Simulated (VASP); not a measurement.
# YCo5: what a Hubbard U does to the moments, part 2 of 2

Aim: follow the moments of YCo5 as U grows. The starting structure is a measured crystal structure from the Crystallography Open Database. The reference starts from ferromagnetic moments.

VASP 6.6.1.

Results so far: PBEsol 1.53 μB on Co; PBEsol+U (Co d 1 eV) 1.66 μB on Co.

## (4) Run with PBEsol+U (Co d 2 eV) (continued)

Level of this step: PBEsol, DFT+U (Co d 2 eV), spin-polarised from a ferromagnetic start; plane waves and PAW (Y_sv, Co) (VASP).

From OUTCAR (step 4):

```text
  Total       -4.0259148     -4.0259148     -5.3825600      0.0000000      0.0000000      0.0000000
  in kB      -76.6995248    -76.6995248   -102.5455872      0.0000000      0.0000000      0.0000000
  external PRESSURE =     -85.3148789 kB  Pullay stress =       0.0000000 kB

 POSITION                                       TOTAL-FORCE (eV/Angst)
 -----------------------------------------------------------------------------------
      0.00000      0.00000      0.00000         0.000000      0.000000      0.000000
     -1.23550      2.13995      1.98800         0.000000      0.000000      0.000000
      1.23550      2.13995      1.98800         0.000000      0.000000      0.000000
      2.47100      0.00000      1.98800         0.000000      0.000000      0.000000
      2.47100      1.42663      0.00000         0.000000      0.000000      0.000000
     -0.00000      2.85327      0.00000        -0.000000     -0.000000     -0.000000
 -----------------------------------------------------------------------------------
    total drift:                               -0.000000      0.000000     -0.000000

  FREE ENERGIE OF THE ION-ELECTRON SYSTEM (eV)
  ---------------------------------------------------
  free  energy   TOTEN  =       -37.6123673212 eV

  energy  without entropy=      -37.6027711792  energy(sigma->0) =      -37.60916861

 magnetization (x)
# of ion       s       p       d       f       tot
--------------------------------------------------
    1       -0.019  -0.123  -0.310  -0.005  -0.457
    2       -0.009  -0.055   1.817   0.000   1.754
    3       -0.009  -0.055   1.817   0.000   1.754
    4       -0.009  -0.055   1.817   0.000   1.754
    5        0.001  -0.068   1.743   0.000   1.676
    6        0.001  -0.068   1.743   0.000   1.676
--------------------------------------------------
tot         -0.044  -0.423   8.629  -0.005   8.157

[... 2 parts as in an earlier step ...]

[... 1 further part left out ...]
[key lines of the parts left out:]
E-fermi :   7.6553
```

PBEsol+U (Co d 2 eV): the moments inside the Co spheres have a mean size of 1.72 μB, and the cell carries 7.77 μB, with no gap.

## (5) Run with PBEsol+U (Co d 4 eV)

Against step 2 the input has LDAU = .TRUE., LDAUTYPE = 2, LDAUL = -1 2, LDAUU = 0 4, LDAUJ = 0 0 and LDAUPRINT = 1.

Contents of INCAR:

```
SYSTEM = YCo5
PREC = Accurate
ENCUT = 400
EDIFF = 1E-07
NELM = 200
ISMEAR = 1
SIGMA = 0.15
LREAL = .FALSE.
ALGO = Normal
GGA = PS
NBANDS = 44
ISPIN = 2
MAGMOM = 0 2.4 2.4 2.4 2.4 2.4
LDAU = .TRUE.
LDAUTYPE = 2
LDAUL = -1 2
LDAUU = 0 4
LDAUJ = 0 0
LDAUPRINT = 1
LASPH = .TRUE.
LMAXMIX = 4
LORBIT = 11
LWAVE = .FALSE.
LCHARG = .FALSE.
KPAR = 8
```

Contents of POSCAR:

```
YCo5
1.0
    4.9420000000      0.0000000000      0.0000000000
   -2.4710000000      4.2798975455      0.0000000000
    0.0000000000      0.0000000000      3.9760000000
Y Co
1 5
Direct
    0.0000000000      0.0000000000      0.0000000000
    0.0000000000      0.5000000000      0.5000000000
    0.5000000000      0.5000000000      0.5000000000
    0.5000000000      0.0000000000      0.5000000000
    0.6666666667      0.3333333333      0.0000000000
    0.3333333333      0.6666666667      0.0000000000
```

Contents of KPOINTS:

```
Automatic mesh
0
Gamma
8 8 8
0 0 0
```

The projector-augmented-wave data sets are Y_sv and Co (PBE family, release 64).

Started as:

```
$ mpirun -np 8 vasp_std
```

What it wrote:

```text
[... set-up lines as in an earlier step ...]
 entering main loop
       N       E                     dE             d eps       ncg     rms          rms(c)
DAV:   1     0.397467679857E+03    0.39747E+03   -0.20865E+04  8800   0.133E+03
DAV:   2    -0.120131977727E+01   -0.39867E+03   -0.37239E+03  8804   0.320E+02
DAV:   3    -0.334037935615E+02   -0.32202E+02   -0.30039E+02  9844   0.113E+02
DAV:   4    -0.346985478105E+02   -0.12948E+01   -0.12833E+01 12900   0.190E+01
[...]
DAV:  23    -0.303565149435E+02   -0.50002E-06   -0.50603E-07  8968   0.553E-03    0.255E-03
DAV:  24    -0.303565151047E+02   -0.16115E-06   -0.19542E-07  6844   0.369E-03    0.129E-03
DAV:  25    -0.303565151922E+02   -0.87501E-07   -0.96639E-08  5760   0.301E-03
   1 F= -.30356515E+02 E0= -.30358416E+02  d E =0.570161E-02  mag=     8.0903
```

Wall time 34 s (8 MPI ranks of Intel Xeon 6975P-C (Granite Rapids), shared host); peak memory 2.9 GiB; 4.4 min of CPU time.

OUTCAR, selected parts (step 5):

```text
  Total       -1.2055094     -1.2055094     -4.3311619      0.0000000     -0.0000000      0.0000000
  in kB      -22.9667051    -22.9667051    -82.5149255      0.0000000     -0.0000000      0.0000000
  external PRESSURE =     -42.8161119 kB  Pullay stress =       0.0000000 kB

 POSITION                                       TOTAL-FORCE (eV/Angst)
 -----------------------------------------------------------------------------------
      0.00000      0.00000      0.00000         0.000000      0.000000     -0.000000
     -1.23550      2.13995      1.98800        -0.000000      0.000000     -0.000000
      1.23550      2.13995      1.98800         0.000000      0.000000     -0.000000
      2.47100      0.00000      1.98800        -0.000000      0.000000     -0.000000
      2.47100      1.42663      0.00000         0.000000     -0.000000     -0.000000
     -0.00000      2.85327      0.00000        -0.000000     -0.000000      0.000000
 -----------------------------------------------------------------------------------
    total drift:                               -0.000000      0.000000     -0.000000

  FREE ENERGIE OF THE ION-ELECTRON SYSTEM (eV)
  ---------------------------------------------------
  free  energy   TOTEN  =       -30.3565151922 eV

  energy  without entropy=      -30.3622168038  energy(sigma->0) =      -30.35841573

 magnetization (x)
# of ion       s       p       d       f       tot
--------------------------------------------------
    1       -0.026  -0.154  -0.329  -0.008  -0.517
    2       -0.012  -0.079   1.961   0.000   1.870
    3       -0.012  -0.079   1.961   0.000   1.870
    4       -0.012  -0.079   1.961   0.000   1.870
    5       -0.004  -0.090   1.836   0.000   1.741
    6       -0.004  -0.090   1.836   0.000   1.741
--------------------------------------------------
tot         -0.069  -0.571   9.225  -0.008   8.577

[... 2 parts as in an earlier step ...]

[... 1 further part left out ...]
[key lines of the parts left out:]
E-fermi :   7.6404
```

PBEsol+U (Co d 4 eV): the moments inside the Co spheres have a mean size of 1.82 μB, and the cell carries 8.09 μB, with no gap.

## (6) Comparison

```csv
run,mean size of the moment on Y (μB),mean size of the moment on Co (μB),cell (μB),gap on the mesh (eV),core minutes
PBEsol,0.31,1.53,7.14,none,3.73
PBEsol+U (Co d 1 eV),0.38,1.66,7.64,none,4.0
PBEsol+U (Co d 2 eV),0.46,1.72,7.77,none,4.27
PBEsol+U (Co d 4 eV),0.52,1.82,8.09,none,4.53
```

Core minutes are wall time times ranks of the run shown, on a shared host.

## (7) Summary of results

| Item | Value |
| --- | --- |
| mean size of the moment on Co, PBEsol | 1.53 μB |
| mean size of the moment on Co, PBEsol+U (Co d 1 eV) | 1.66 μB |
| mean size of the moment on Co, PBEsol+U (Co d 2 eV) | 1.72 μB |
| mean size of the moment on Co, PBEsol+U (Co d 4 eV) | 1.82 μB |

**Reading.** In order of rising U the Co moment is 1.53, 1.66, 1.72, 1.82 μB, and no run opens a gap in this ferromagnetic order. DFT+U can end in one of several states, and no search among them was made. Orbital moments aren't included. Moments are counted inside the PAW spheres, so the part between the atoms is missing from them. The magnetic order was set by hand and not searched for; longer or canted orders weren't tried. Further runs on this material are not shown.

[Lines on the potential files, build, host, timing and source positions are cut from VASP's logs without a mark.]

[Logs are printed without paths, hosts, clocks, repeated set-up lines and the standing remarks that a program may print on its own settings, such as how far it seeks lower states.]

[Hosts, paths, dates, database ids (printed as entryN), source tags and the programs' standing remarks are cut or masked in the printed files.]
